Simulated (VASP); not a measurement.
# LuPd (Pm-3m) in VASP: a series of runs, part 2 of 2

VASP 6.6.1.

## (4) Single point, PBEsol

This run uses another cell than the first one, of 19.49 Å³/atom.

Input file INCAR:

```
SYSTEM = LuPd
ALGO = Fast ; EDIFF = 1E-7
ENCUT = 520 ; GGA = PS
ISIF = 2 ; ISMEAR = -1
LASPH = .True. ; LCHARG = .False.
LREAL = .False. ; LWAVE = .False.
NBANDS = 24 ; NELM = 60
PREC = Accurate ; SIGMA = 0.15
```

Input file KPOINTS:

```
k-points
0
Gamma
  12 12 12
  0 0 0
```

Input file POSCAR:

```
LuPd
1.0
    3.3905874105      0.0000000000      0.0000000000
    0.0000000000      3.3905874105      0.0000000000
    0.0000000000      0.0000000000      3.3905874105
Lu Pd
1 1
Direct
    0.0000000000      0.0000000000      0.0000000000
    0.5000000000      0.5000000000      0.5000000000
```

Potentials or basis: VASP PAW PBE potentials, release 64 (Lu, Pd).

Command:

```console
$ cat potpaw_PBE.64/Lu/POTCAR potpaw_PBE.64/Pd/POTCAR > POTCAR
$ mpirun -np 1 vasp_std > vasp.out
```

OUTCAR:

```text
SYSTEM = LuPd
   EDIFF = 1E-7
   ENCUT = 520
   GGA = PS
   ISIF = 2
   ISMEAR = -1
   LASPH = .True.
   LREAL = .False.
   NELM = 60
   PREC = Accurate

 ion  position               nearest neighbor table
   1  0.000  0.000  0.000-   2 2.94   2 2.94   2 2.94   2 2.94   2 2.94   2 2.94   2 2.94   2 2.94

   2  0.500  0.500  0.500-   1 2.94   1 2.94   1 2.94   1 2.94   1 2.94   1 2.94   1 2.94   1 2.94

  LATTYP: Found a simple cubic cell.
 ALAT       =     3.3905874105

  Lattice vectors:

 A1 = (   3.3905874105,   0.0000000000,   0.0000000000)
 A2 = (   0.0000000000,   3.3905874105,   0.0000000000)
 A3 = (   0.0000000000,   0.0000000000,   3.3905874105)

Analysis of symmetry for initial positions (statically):
=====================================================================
 Subroutine PRICEL returns:
 Original cell was already a primitive cell.

 Routine SETGRP: Setting up the symmetry group for a
 simple cubic supercell.

 Subroutine GETGRP returns: Found 48 space group operations
 (whereof 48 operations were pure point group operations)
 out of a pool of 48 trial point group operations.

The static configuration has the point symmetry O_h .

Analysis of symmetry for dynamics (positions and initial velocities):
=====================================================================
 Subroutine PRICEL returns:
 Original cell was already a primitive cell.

 Routine SETGRP: Setting up the symmetry group for a
 simple cubic supercell.

 Subroutine GETGRP returns: Found 48 space group operations
 (whereof 48 operations were pure point group operations)
 out of a pool of 48 trial point group operations.

The dynamic configuration has the point symmetry O_h .

 Subroutine INISYM returns: Found 48 space group operations
 (whereof 48 operations are pure point group operations),
 and found     1 'primitive' translations

----------------------------------------------------------------------------------------

                                     Primitive cell
[... 103 lines left out ...]
   NUPDOWN=      -1.0000    fix difference up-down
   EMIN   =  10.00;   EMAX   =-10.00  energy-range for DOS
   EFERMI =   0.00;   METHOD = LEGACY
   ISMEAR =    -1;   SIGMA  =   0.15  broadening in eV -4-tet -1-fermi 0-gaus
   EFERMI_NEDOS =   21; number of points for ismear=-14 and -15
   IALGO  =     68    algorithm
   IMIX   =      4    mixing-type and parameters
     AMIX     =   0.40;   BMIX     =  1.00
     AMIX_MAG =   1.60;   BMIX_MAG =  1.00
  volume/ion in A,a.u.               =      19.49       131.52
  Fermi-wavevector in a.u.,A,eV,Ry     =   1.579389  2.984613 33.939339  2.494471
  Thomas-Fermi vector in A             =   2.679776
   LORBIT       =      0    0 simple, 1 ext, 2 COOP (PROOUT), +10 PAW based schemes
   GGA     = PS    functional components
   LHFCALC =     F    Hartree Fock is set to
   AEXX    =    0.0000 exact exchange contribution
   IVDW    =     0    specifies the selected vdW correction
   LEPSILON=     F    determine dielectric tensor
   LRPA    =     F    only Hartree local field effects (RPA)
 non-spin polarized calculation
 RMM-DIIS sequential band-by-band and
  energy-cutoff  :      520.00
  volume of cell :       38.98
 maximum number of plane-waves:      1068
 NGX is ok and might be reduce to    28
   NGX = 13   NGY = 13   NGZ = 13

 number of electron      35.0000022 magnetization

 Free energy of the ion-electron system (eV)
  ---------------------------------------------------
  ext. energy  EPLUGINS =         0.00000000
  ---------------------------------------------------
  free energy    TOTEN  =       -12.75319175 eV

  energy without entropy =      -12.67357975  energy(sigma->0) =      -12.71338575

 E-fermi :   5.8812     XC(G=0): -12.3496

 val. band max:        5.8564925886   @ k =   0.4167   0.3333   0.2500
 cond. band min:       5.9176841241   @ k =   0.4167   0.3333   0.0000
 fundamental gap:      0.0611915354
 Fermi energy:         5.8812152376

 k-point     1 :       0.0000    0.0000    0.0000
  band No.  band energies     occupation
      1     -50.3142      2.00000
      2     -20.8627      2.00000
      3     -20.8627      2.00000
      4     -20.8627      2.00000
      5      -1.3622      2.00000
      6       0.9805      2.00000
[... 637 lines left out ...]
     23      12.7566      0.00000
     24      14.8545      0.00000

 [... further k-points ...]
[... 5 lines left out ...]
  --------------------------------------------------------------------------------------
  -------------------------------------------------------------------------------------
  Total        0.0613210      0.0613210      0.0613210     -0.0000000      0.0000000      0.0000000
  in kB        2.5205470      2.5205470      2.5205470     -0.0000000      0.0000000      0.0000000
  external PRESSURE =       2.5205470 kB  Pullay stress =       0.0000000 kB

 VOLUME and BASIS-vectors are now :
 -----------------------------------------------------------------------------
  energy-cutoff  :      520.00
  volume of cell :       38.98
      direct lattice vectors                 reciprocal lattice vectors
     3.390587410  0.000000000  0.000000000     0.294934145  0.000000000  0.000000000
     0.000000000  3.390587410  0.000000000     0.000000000  0.294934145  0.000000000
     0.000000000  0.000000000  3.390587410     0.000000000  0.000000000  0.294934145

 POSITION                                       TOTAL-FORCE (eV/Angst)
 -----------------------------------------------------------------------------------
      0.00000      0.00000      0.00000         0.000000      0.000000      0.000000
      1.69529      1.69529      1.69529         0.000000      0.000000      0.000000
 -----------------------------------------------------------------------------------
    total drift:                                0.000000      0.000000      0.000000

  FREE ENERGIE OF THE ION-ELECTRON SYSTEM (eV)
  ---------------------------------------------------
  free  energy   TOTEN  =       -12.7531917470 eV

  energy  without entropy=      -12.6735797454  energy(sigma->0) =      -12.71338575
```

Wall time 3.8 min (1 thread of Oxide Virtual Turin-like, shared host); peak memory 0.19 GiB.

Results:

```yaml
Free_energy: -12.7532 eV
Pressure: 0.3 GPa
Band_gap_on_the_k_mesh: zero (an odd number of electrons rules out a gap without spin polarisation)
```

Levels at points of the mesh, in eV from the Fermi level:
```tsv
k point	band 13	band 14	band 15	band 16	band 17	band 18	band 19	band 20	band 21	band 22
(0.00, 0.00, 0.00)	-4.67	-4.67	-2.94	-2.94	-2.94	1.70	1.70	5.96	5.96	5.96
(0.50, 0.00, 0.00)	-3.75	-3.71	-3.04	-3.04	-2.60	-0.87	0.36	2.28	2.28	5.29
(0.50, 0.50, 0.00)	-4.72	-3.68	-3.68	-2.13	-0.81	0.90	0.90	2.16	5.06	5.06
(0.50, 0.50, 0.50)	-3.73	-3.73	-2.09	-2.09	-1.27	-1.27	-1.27	4.48	7.20	7.37
```

Caveat: the PAW data sets were made with another functional, which shifts forces and pressure a little; spin-orbit coupling is left out, which moves the levels of the heavy elements.

## (5) Relaxation of cell and atoms, PBEsol

This run uses another cell than the first one, of 19.48 Å³/atom.

Input file INCAR:

```
  PREC = Accurate
  ENCUT = 600
  EDIFF = 1E-6
  ISMEAR = -1
  SIGMA = 0.15
  LREAL = F
  LASPH = T
  NELM = 100
  ALGO = Normal
  ISIF = 3
  LWAVE = F
  LCHARG = F
  GGA = PS
  IBRION = 2
  NSW = 80
  EDIFFG = -0.001
```

Input file KPOINTS:

```
Automatic mesh
0
Gamma
  12 12 12
```

Input file POSCAR:

```
LuPd
1.0
    3.3897775372      0.0000000000      0.0000000000
    0.0000000000      3.3897775372      0.0000000000
    0.0000000000      0.0000000000      3.3897775372
Lu Pd
1 1
Direct
    0.0000000000      0.0000000000      0.0000000000
    0.5000000000      0.5000000000      0.5000000000
```

Command:

```console
$ cat potpaw_PBE.64/Lu/POTCAR potpaw_PBE.64/Pd/POTCAR > POTCAR
$ mpirun -np 1 vasp_std > vasp.out
```

Wall time 15 min (1 thread of Oxide Virtual Turin-like, shared host); peak memory 0.21 GiB.

The run converged. Its results:

| Item | Value |
| --- | --- |
| Free energy | -12.7539 eV |
| Relaxed volume | 19.55 Å³/atom |
| Relaxed cell | a = 3.394 Å, b = 3.394 Å, c = 3.394 Å, α = 90.00°, β = 90.00°, γ = 90.00° |
| Space group after relaxing (to 0.1 Å) | Pm-3m (No. 221) |
| Energy gained by relaxing | 0.1 meV/atom |
| Ionic steps | 16 |
| Pressure after relaxing | 0.0 GPa |
| Band gap on the k mesh | zero (an odd number of electrons rules out a gap without spin polarisation) |

Step by step:
```
step  energy change (eV)  largest force (eV/Å)  pressure (GPa)  volume (Å³)
   1              0.0000                0.0000            0.29        38.95
   2             -0.0001                0.0000           -0.20        39.15
   3             -0.0002                0.0000           -0.07        39.09
   4             -0.0001                0.0000            0.03        39.06
   5             -0.0002                0.0000            0.11        39.07
   6             -0.0002                0.0000            0.07        39.08
   7             -0.0002                0.0000           -0.06        39.09
   8             -0.0001                0.0000            0.08        39.05
   9             -0.0002                0.0000           -0.04        39.08
  10             -0.0002                0.0000           -0.02        39.07
  11             -0.0001                0.0000           -0.02        39.06
  12             -0.0001                0.0000            0.14        39.05
  13             -0.0001                0.0000            0.07        39.06
  14             -0.0002                0.0000            0.01        39.09
  15             -0.0001                0.0000            0.03        39.10
  16             -0.0001                0.0000            0.01        39.11
```

Final structure:
```yaml
crystal:
  lattice:
    - [3.39436, 0.00000, 0.00000]
    - [0.00000, 3.39436, 0.00000]
    - [0.00000, 0.00000, 3.39436]
  atoms:
    - { symbol: Lu, position: [0.00000, 0.00000, 0.00000] }
    - { symbol: Pd, position: [0.50000, 0.50000, 0.50000] }
```

Levels at points of the mesh, in eV from the Fermi level:
```tsv
k point	band 13	band 14	band 15	band 16	band 17	band 18	band 19	band 20	band 21
(0.00, 0.00, 0.00)	-4.65	-4.65	-2.93	-2.93	-2.93	1.70	1.70	5.94	5.94
(0.50, 0.00, 0.00)	-3.74	-3.70	-3.03	-3.03	-2.59	-0.87	0.37	2.28	2.28
(0.50, 0.50, 0.00)	-4.71	-3.67	-3.67	-2.12	-0.81	0.90	0.90	2.15	5.04
(0.50, 0.50, 0.50)	-3.72	-3.72	-2.09	-2.09	-1.26	-1.26	-1.26	4.47	7.18
```

Caveat: the PAW data sets were made with another functional, which shifts forces and pressure a little; spin-orbit coupling is left out, which moves the levels of the heavy elements.

## (6) Summary

```csv
task,cell,k mesh,cutoff (eV),smearing,gap on the mesh (eV),pressure (GPa)
single point,"a = 3.415 Å, 2 atoms",6 × 6 × 6,520,gaussian 0.1 eV,none,-2.6
single point,"a = 3.390 Å, 2 atoms",12 × 12 × 12,520,gaussian 0.1 eV,none,0.2
single point,"a = 3.391 Å, 2 atoms",12 × 12 × 12,520,fermi-dirac 0.15 eV,none,0.3
relaxation of cell and atoms,"relaxed from a = 3.390 Å, 2 atoms",12 × 12 × 12,600,fermi-dirac 0.15 eV,none,0.0
```

Alike in all rows: level PBEsol; potentials or basis VASP PAW PBE potentials, release 64 (Lu, Pd); no spin polarisation.

Caveats: the PAW data sets were made with another functional, which shifts forces and pressure a little; spin-orbit coupling is left out, which moves the levels of the heavy elements.

Absolute energies hang on the potentials; compare differences alone.

The gap in the log of VASP goes by the Fermi energy; the results here count the filled bands.